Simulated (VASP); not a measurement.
# Cs3SbF6 (Fm-3m) in VASP: a series of runs

Cs3SbF6 is run at these levels: PBEsol; tasks: single point, relaxation of cell and atoms.

Everything below comes from runs of VASP 6.6.1. Logs are shortened: lines on timing, memory, paths and dates and some standing lists are left out, and cuts for length are marked.

## 1. The cell of the first run

The structure is cubic, space group Fm-3m (No. 225). The conventional cell has a = 9.931 Å, b = 9.931 Å, c = 9.931 Å, α = 90.00°, β = 90.00°, γ = 90.00°. Cs (site symmetry -43m) has 12 F at 3.52 Å and 4 Cs at 4.30 Å and 4 Sb at 4.30 Å within 4.6 Å. Within 3.7 Å of Cs (site symmetry m-3m) lie 6 F at 2.77 Å. Sb (site symmetry m-3m) has 6 F at 2.19 Å within 2.9 Å. Within 2.9 Å of F (site symmetry 4mm) lie 1 Sb at 2.19 Å and 1 Cs at 2.77 Å.

## 2. Single point, PBEsol

File INCAR:

```
ALGO = Normal
EDIFF = 1E-6
ENCUT = 600
GGA = PS
GGA_COMPAT = F
ISIF = 2
ISMEAR = 0
LASPH = T
LCHARG = F
LREAL = F
LWAVE = F
NBANDS = 53
NELM = 120
PREC = Accurate
SIGMA = 0.05
```

File KPOINTS:

```
k-points
0
Gamma
  4 4 4
```

File POSCAR:

```
Cs3SbF6
1.0
    0.0000000000      4.9655619255      4.9655619255
    4.9655619255      0.0000000000      4.9655619255
    4.9655619255      4.9655619255      0.0000000000
Cs Sb F
3 1 6
Direct
    0.7500000000      0.7500000000      0.7500000000
    0.2500000000      0.2500000000      0.2500000000
    0.5000000000      0.5000000000      0.5000000000
    0.0000000000      0.0000000000      0.0000000000
    0.7793799788      0.2206200212      0.2206200212
    0.2206200212      0.2206200212      0.7793799788
    0.2206200212      0.7793799788      0.7793799788
    0.2206200212      0.7793799788      0.2206200212
    0.7793799788      0.2206200212      0.7793799788
    0.7793799788      0.7793799788      0.2206200212
```

Potentials or basis: VASP PAW PBE potentials, release 64 (Cs_sv, Sb_d_GW, F).

Launch:

```console
cat potpaw_PBE.64/Cs_sv/POTCAR potpaw_PBE.64/Sb_d_GW/POTCAR potpaw_PBE.64/F/POTCAR > POTCAR
mpirun -np 1 vasp_std > vasp.out
```

OUTCAR:

```text
EDIFF = 1E-6
   ENCUT = 600
   GGA = PS
   ISIF = 2
   ISMEAR = 0
   LASPH = T
   LREAL = F
   NELM = 120
   PREC = Accurate

 ion  position               nearest neighbor table
   1  0.750  0.750  0.750-
   2  0.250  0.250  0.250-
   3  0.500  0.500  0.500-
   4  0.000  0.000  0.000-   5 2.19   6 2.19   7 2.19   8 2.19   9 2.19  10 2.19
   5  0.779  0.221  0.221-   4 2.19
   6  0.221  0.221  0.779-   4 2.19
   7  0.221  0.779  0.779-   4 2.19
   8  0.221  0.779  0.221-   4 2.19
   9  0.779  0.221  0.779-   4 2.19
  10  0.779  0.779  0.221-   4 2.19

  LATTYP: Found a face centered cubic cell.
 ALAT       =     9.9311238510

  Lattice vectors:

 A1 = (   0.0000000000,   4.9655619255,   4.9655619255)
 A2 = (   4.9655619255,   0.0000000000,   4.9655619255)
 A3 = (   4.9655619255,   4.9655619255,   0.0000000000)

Analysis of symmetry for initial positions (statically):
=====================================================================
 Subroutine PRICEL returns:
 Original cell was already a primitive cell.

 Routine SETGRP: Setting up the symmetry group for a
 face centered cubic supercell.

 Subroutine GETGRP returns: Found 48 space group operations
 (whereof 48 operations were pure point group operations)
 out of a pool of 48 trial point group operations.

The static configuration has the point symmetry O_h .

Analysis of symmetry for dynamics (positions and initial velocities):
=====================================================================
 Subroutine PRICEL returns:
 Original cell was already a primitive cell.

 Routine SETGRP: Setting up the symmetry group for a
 face centered cubic supercell.

 Subroutine GETGRP returns: Found 48 space group operations
 (whereof 48 operations were pure point group operations)
 out of a pool of 48 trial point group operations.

The dynamic configuration has the point symmetry O_h .

 Subroutine INISYM returns: Found 48 space group operations
 (whereof 48 operations are pure point group operations),
 and found     1 'primitive' translations

----------------------------------------------------------------------------------------

                                     Primitive cell

  volume of cell :     244.8698

  direct lattice vectors                    reciprocal lattice vectors
     0.000000000  4.965561926  4.965561926    -0.100693538  0.100693538  0.100693538
     4.965561926  0.000000000  4.965561926     0.100693538 -0.100693538  0.100693538
     4.965561926  4.965561926  0.000000000     0.100693538  0.100693538 -0.100693538

  length of vectors
     7.022365020  7.022365020  7.022365020     0.174406324  0.174406324  0.174406324

  position of ions in fractional coordinates (direct lattice)
     0.750000000  0.750000000  0.750000000
     0.250000000  0.250000000  0.250000000
     0.500000000  0.500000000  0.500000000
     0.000000000  0.000000000  0.000000000
     0.779379979  0.220620021  0.220620021
     0.220620021  0.220620021  0.779379979
     0.220620021  0.779379979  0.779379979
     0.220620021  0.779379979  0.220620021
     0.779379979  0.220620021  0.779379979
     0.779379979  0.779379979  0.220620021

  ion indices of the primitive-cell ions
   primitive index   ion index
                 1           1
                 2           2
                 3           3
                 4           4
                 5           5
                 6           6
                 7           7
                 8           8
                 9           9
                10          10

----------------------------------------------------------------------------------------

 KPOINTS: k-points

Automatic generation of k-mesh.
 Grid dimensions read from file:
 generate k-points for:    4    4    4

 Generating k-lattice:

  Cartesian coordinates                     Fractional coordinates (reciprocal lattice)
    -0.025173385  0.025173385  0.025173385     0.250000000  0.000000000  0.000000000
     0.025173385 -0.025173385  0.025173385     0.000000000  0.250000000  0.000000000
     0.025173385  0.025173385 -0.025173385     0.000000000  0.000000000  0.250000000

  Length of vectors
     0.043601581  0.043601581  0.043601581

  Shift w.r.t. Gamma in fractional coordinates (k-lattice)
     0.000000000  0.000000000  0.000000000

 Subroutine IBZKPT returns following result:
 ===========================================

 Found      8 irreducible k-points:

 Following reciprocal coordinates:
            Coordinates               Weight
  0.000000  0.000000  0.000000      1.000000
  0.250000  0.000000  0.000000      8.000000
  0.500000  0.000000  0.000000      4.000000
  0.250000  0.250000  0.000000      6.000000
  0.500000  0.250000  0.000000     24.000000
 -0.250000  0.250000  0.000000     12.000000
  0.500000  0.500000  0.000000      3.000000
 -0.250000  0.500000  0.250000      6.000000
   k-points           NKPTS =      8   k-points in BZ     NKDIM =      8   number of bands    NBANDS=     53
   number of dos      NEDOS =    301   number of ions     NIONS =     10
   total plane-waves  NPLWV = 175616
   dimension x,y,z NGX =    56 NGY =   56 NGZ =   56
   dimension x,y,z NGXF=   112 NGYF=  112 NGZF=  112
   ions per type =               3   1   6
   NGX,Y,Z   is equivalent  to a cutoff of  13.26, 13.26, 13.26 a.u.
   NGXF,Y,Z  is equivalent  to a cutoff of  26.51, 26.51, 26.51 a.u.
 SYSTEM =  unknown system
   PREC   = accura    normal or accurate (medium, high low for compatibility)
   ISTART =      0    job   : 0-new  1-cont  2-samecut
   ICHARG =      2    charge: 1-file 2-atom 10-const
   ISPIN  =      1    spin polarized calculation?
   LNONCOLLINEAR =      F non collinear calculations
   LSORBIT =      F    spin-orbit coupling
   LASPH  =      T    aspherical Exc in radial PAW
   ENCUT  =  600.0 eV  44.10 Ry    6.64 a.u.  14.03 14.03 14.03*2*pi/ulx,y,z
   NELM   =    120;   NELMIN=  2; NELMDL= -5     # of ELM steps
   EDIFF  = 0.1E-05   stopping-criterion for ELM
   LREAL  =      F    real-space projection
[... 7 lines left out ...]
   TEBEG  =    0.0;   TEEND  =   0.0 temperature during run
   PSTRESS=    0.0 pullay stress
   NELECT =      84.0000    total number of electrons
   NUPDOWN=      -1.0000    fix difference up-down
   EMIN   =  10.00;   EMAX   =-10.00  energy-range for DOS
   EFERMI =   0.00;   METHOD = LEGACY
   ISMEAR =     0;   SIGMA  =   0.05  broadening in eV -4-tet -1-fermi 0-gaus
   EFERMI_NEDOS =   21; number of points for ismear=-14 and -15
   IALGO  =     38    algorithm
   IMIX   =      4    mixing-type and parameters
     AMIX     =   0.40;   BMIX     =  1.00
     AMIX_MAG =   1.60;   BMIX_MAG =  1.00
  volume/ion in A,a.u.               =      24.49       165.25
  Fermi-wavevector in a.u.,A,eV,Ry     =   1.146013  2.165650 17.869153  1.313346
  Thomas-Fermi vector in A             =   2.282699
   LORBIT       =      0    0 simple, 1 ext, 2 COOP (PROOUT), +10 PAW based schemes
   GGA     = PS    functional components
   LHFCALC =     F    Hartree Fock is set to
   AEXX    =    0.0000 exact exchange contribution
   IVDW    =     0    specifies the selected vdW correction
   LEPSILON=     F    determine dielectric tensor
   LRPA    =     F    only Hartree local field effects (RPA)
 non-spin polarized calculation
 Gauss-broadening in eV      SIGMA  =   0.05
  energy-cutoff  :      600.00
  volume of cell :      244.87
 maximum number of plane-waves:      8192
   NGX = 29   NGY = 29   NGZ = 29

 number of electron      84.0000013 magnetization

 Free energy of the ion-electron system (eV)
  ---------------------------------------------------
  ext. energy  EPLUGINS =         0.00000000
  ---------------------------------------------------
  free energy    TOTEN  =       -44.88106862 eV

  energy without entropy =      -44.88106862  energy(sigma->0) =      -44.88106862

 E-fermi :   0.9570     XC(G=0):  -8.3663

 val. band max:        0.6985978244   @ k =   0.5000   0.0000   0.0000
 cond. band min:       4.3587597608   @ k =   0.2500   0.2500   0.0000
 fundamental gap:      3.6601619364
 Fermi energy:         0.9569936814

 k-point     1 :       0.0000    0.0000    0.0000
  band No.  band energies     occupation
      1     -27.9379      2.00000
      2     -27.9379      2.00000
      3     -27.8676      2.00000
      4     -27.8676      2.00000
      5     -27.8676      2.00000
      6     -21.7322      2.00000
[... 45 lines left out ...]
     52       7.6415      0.00000
     53       7.6415      0.00000

 k-point     2 :       0.2500    0.0000    0.0000
  band No.  band energies     occupation
      1     -27.9379      2.00000
      2     -27.9379      2.00000
      3     -27.8676      2.00000
      4     -27.8676      2.00000
      5     -27.8676      2.00000
      6     -21.6992      2.00000
[... 45 lines left out ...]
     52       7.1187      0.00000
     53       7.4498      0.00000

 k-point     3 :       0.5000    0.0000    0.0000
  band No.  band energies     occupation
      1     -27.9379      2.00000
      2     -27.9379      2.00000
      3     -27.8676      2.00000
      4     -27.8676      2.00000
      5     -27.8676      2.00000
      6     -21.6544      2.00000
[... 45 lines left out ...]
     52       6.8305      0.00000
     53       7.2666      0.00000
[... 169 lines left out ...]
 k-point     7 :       0.5000    0.5000    0.0000
  band No.  band energies     occupation
      1     -27.9380      2.00000
      2     -27.9379      2.00000
      3     -27.8676      2.00000
      4     -27.8676      2.00000
      5     -27.8676      2.00000
      6     -21.6492      2.00000
[... 45 lines left out ...]
     52       7.4168      0.00000
     53       7.6049      0.00000

 k-point     8 :      -0.2500    0.5000    0.2500
  band No.  band energies     occupation
      1     -27.9379      2.00000
      2     -27.9379      2.00000
      3     -27.8676      2.00000
      4     -27.8676      2.00000
      5     -27.8676      2.00000
      6     -21.6428      2.00000
[... 45 lines left out ...]
     52       6.8885      0.00000
     53       7.0047      0.00000

------------------------ aborting loop because EDIFF is reached ----------------------------------------

  FORCE on cell =-STRESS in cart. coord.  units (eV):
  Direction    XX          YY          ZZ          XY          YZ          ZX
  --------------------------------------------------------------------------------------
  -------------------------------------------------------------------------------------
  Total       -0.1463725     -0.1463725     -0.1463725     -0.0000000     -0.0000000     -0.0000000
  in kB       -0.9577119     -0.9577119     -0.9577119     -0.0000000     -0.0000000     -0.0000000
  external PRESSURE =      -0.9577119 kB  Pullay stress =       0.0000000 kB

 VOLUME and BASIS-vectors are now :
 -----------------------------------------------------------------------------
  energy-cutoff  :      600.00
  volume of cell :      244.87
      direct lattice vectors                 reciprocal lattice vectors
     0.000000000  4.965561926  4.965561926    -0.100693538  0.100693538  0.100693538
     4.965561926  0.000000000  4.965561926     0.100693538 -0.100693538  0.100693538
     4.965561926  4.965561926  0.000000000     0.100693538  0.100693538 -0.100693538

 POSITION                                       TOTAL-FORCE (eV/Angst)
 -----------------------------------------------------------------------------------
      7.44834      7.44834      7.44834        -0.000000      0.000000     -0.000000
      2.48278      2.48278      2.48278        -0.000000      0.000000     -0.000000
      4.96556      4.96556      4.96556        -0.000000      0.000000     -0.000000
      0.00000      0.00000      0.00000        -0.000000      0.000000     -0.000000
      2.19100      4.96556      4.96556         0.008721      0.000000     -0.000000
      4.96556      4.96556      2.19100        -0.000000      0.000000      0.008721
      7.74012      4.96556      4.96556        -0.008721      0.000000     -0.000000
      4.96556      2.19100      4.96556        -0.000000      0.008721     -0.000000
      4.96556      7.74012      4.96556        -0.000000     -0.008721     -0.000000
      4.96556      4.96556      7.74012        -0.000000      0.000000     -0.008721
 -----------------------------------------------------------------------------------
    total drift:                                0.000000      0.000000      0.000000

  FREE ENERGIE OF THE ION-ELECTRON SYSTEM (eV)
  ---------------------------------------------------
  free  energy   TOTEN  =       -44.8810686170 eV

  energy  without entropy=      -44.8810686170  energy(sigma->0) =      -44.88106862
```

Wall time 3.2 min (1 thread of Intel Xeon Platinum 8259CL at 2.50GHz (Skylake/Cascade Lake), shared host); peak memory 0.46 GiB.

Results:

- Free energy: -44.8811 eV
- Pressure: -0.1 GPa
- Largest force: 0.009 eV/Å
- Band gap on the k mesh: 3.66 eV (least direct gap 3.88 eV)

Forces in eV/Å, atoms in the order of the input:
```
Cs   0.000  0.000  0.000
Cs   0.000  0.000  0.000
Cs   0.000  0.000  0.000
Sb   0.000  0.000  0.000
F    0.009  0.000  0.000
F    0.000  0.000  0.009
F   -0.009  0.000  0.000
F    0.000  0.009  0.000
F    0.000 -0.009  0.000
F    0.000  0.000 -0.009
```

Caveat: the PAW data sets were made with another functional, which shifts forces and pressure a little; spin-orbit coupling is left out, which moves the levels of the heavy elements.

## 3. Single point, PBEsol

File INCAR:

```
  ALGO = Normal
  EDIFF = 1E-6
  ENCUT = 600
  GGA = PS
  GGA_COMPAT = F
  ISIF = 2
  ISMEAR = 0
  LASPH = T
  LCHARG = F
  LREAL = F
  LWAVE = F
  NBANDS = 53
  NELM = 120
  PREC = Accurate
  SIGMA = 0.02
```

KPOINTS is that of step 2.

POSCAR is that of step 2.

Potentials or basis: VASP PAW PBE potentials, release 64 (Cs_sv, Sb_d_GW, F).

Launch:

```console
cat potpaw_PBE.64/Cs_sv/POTCAR potpaw_PBE.64/Sb_d_GW/POTCAR potpaw_PBE.64/F/POTCAR > POTCAR
mpirun -np 1 vasp_std > vasp.out
```

Wall time 2.5 min (1 thread of Intel Xeon Platinum 8375C at 2.90GHz (Ice Lake), shared host); peak memory 0.47 GiB.

Results (log left out):

| Quantity | Value |
| --- | --- |
| Free energy | -44.8811 eV |
| Pressure | -0.1 GPa |
| Largest force | 0.009 eV/Å |
| Band gap on the k mesh | 3.66 eV (least direct gap 3.88 eV) |

Forces on the atoms (eV/Å):
```
Cs   0.000  0.000  0.000
Cs   0.000  0.000  0.000
Cs   0.000  0.000  0.000
Sb   0.000  0.000  0.000
F    0.009  0.000  0.000
F    0.000  0.000  0.009
F   -0.009  0.000  0.000
F    0.000  0.009  0.000
F    0.000 -0.009  0.000
F    0.000  0.000 -0.009
```

Levels at points of the mesh, in eV from the valence-band top:
| k point | band 38 | band 39 | band 40 | band 41 | band 42 | band 43 | band 44 | band 45 | band 46 | band 47 |
| --- | --- | --- | --- | --- | --- | --- | --- | --- | --- | --- |
| (0.00, 0.00, 0.00) | -3.36 | -3.10 | -3.10 | -3.10 | -0.48 | 3.81 | 4.26 | 4.26 | 4.26 | 4.65 |
| (0.50, 0.00, 0.00) | -3.31 | -3.15 | -3.07 | -3.07 | 0.00 | 3.88 | 4.26 | 4.26 | 5.38 | 5.62 |
| (0.50, 0.50, 0.00) | -3.26 | -3.25 | -3.25 | -3.10 | -0.43 | 4.08 | 4.78 | 4.78 | 4.97 | 5.25 |

Caveat: the PAW data sets were made with another functional, which shifts forces and pressure a little; spin-orbit coupling is left out, which moves the levels of the heavy elements.

(Part 1 of 2 ends here.)
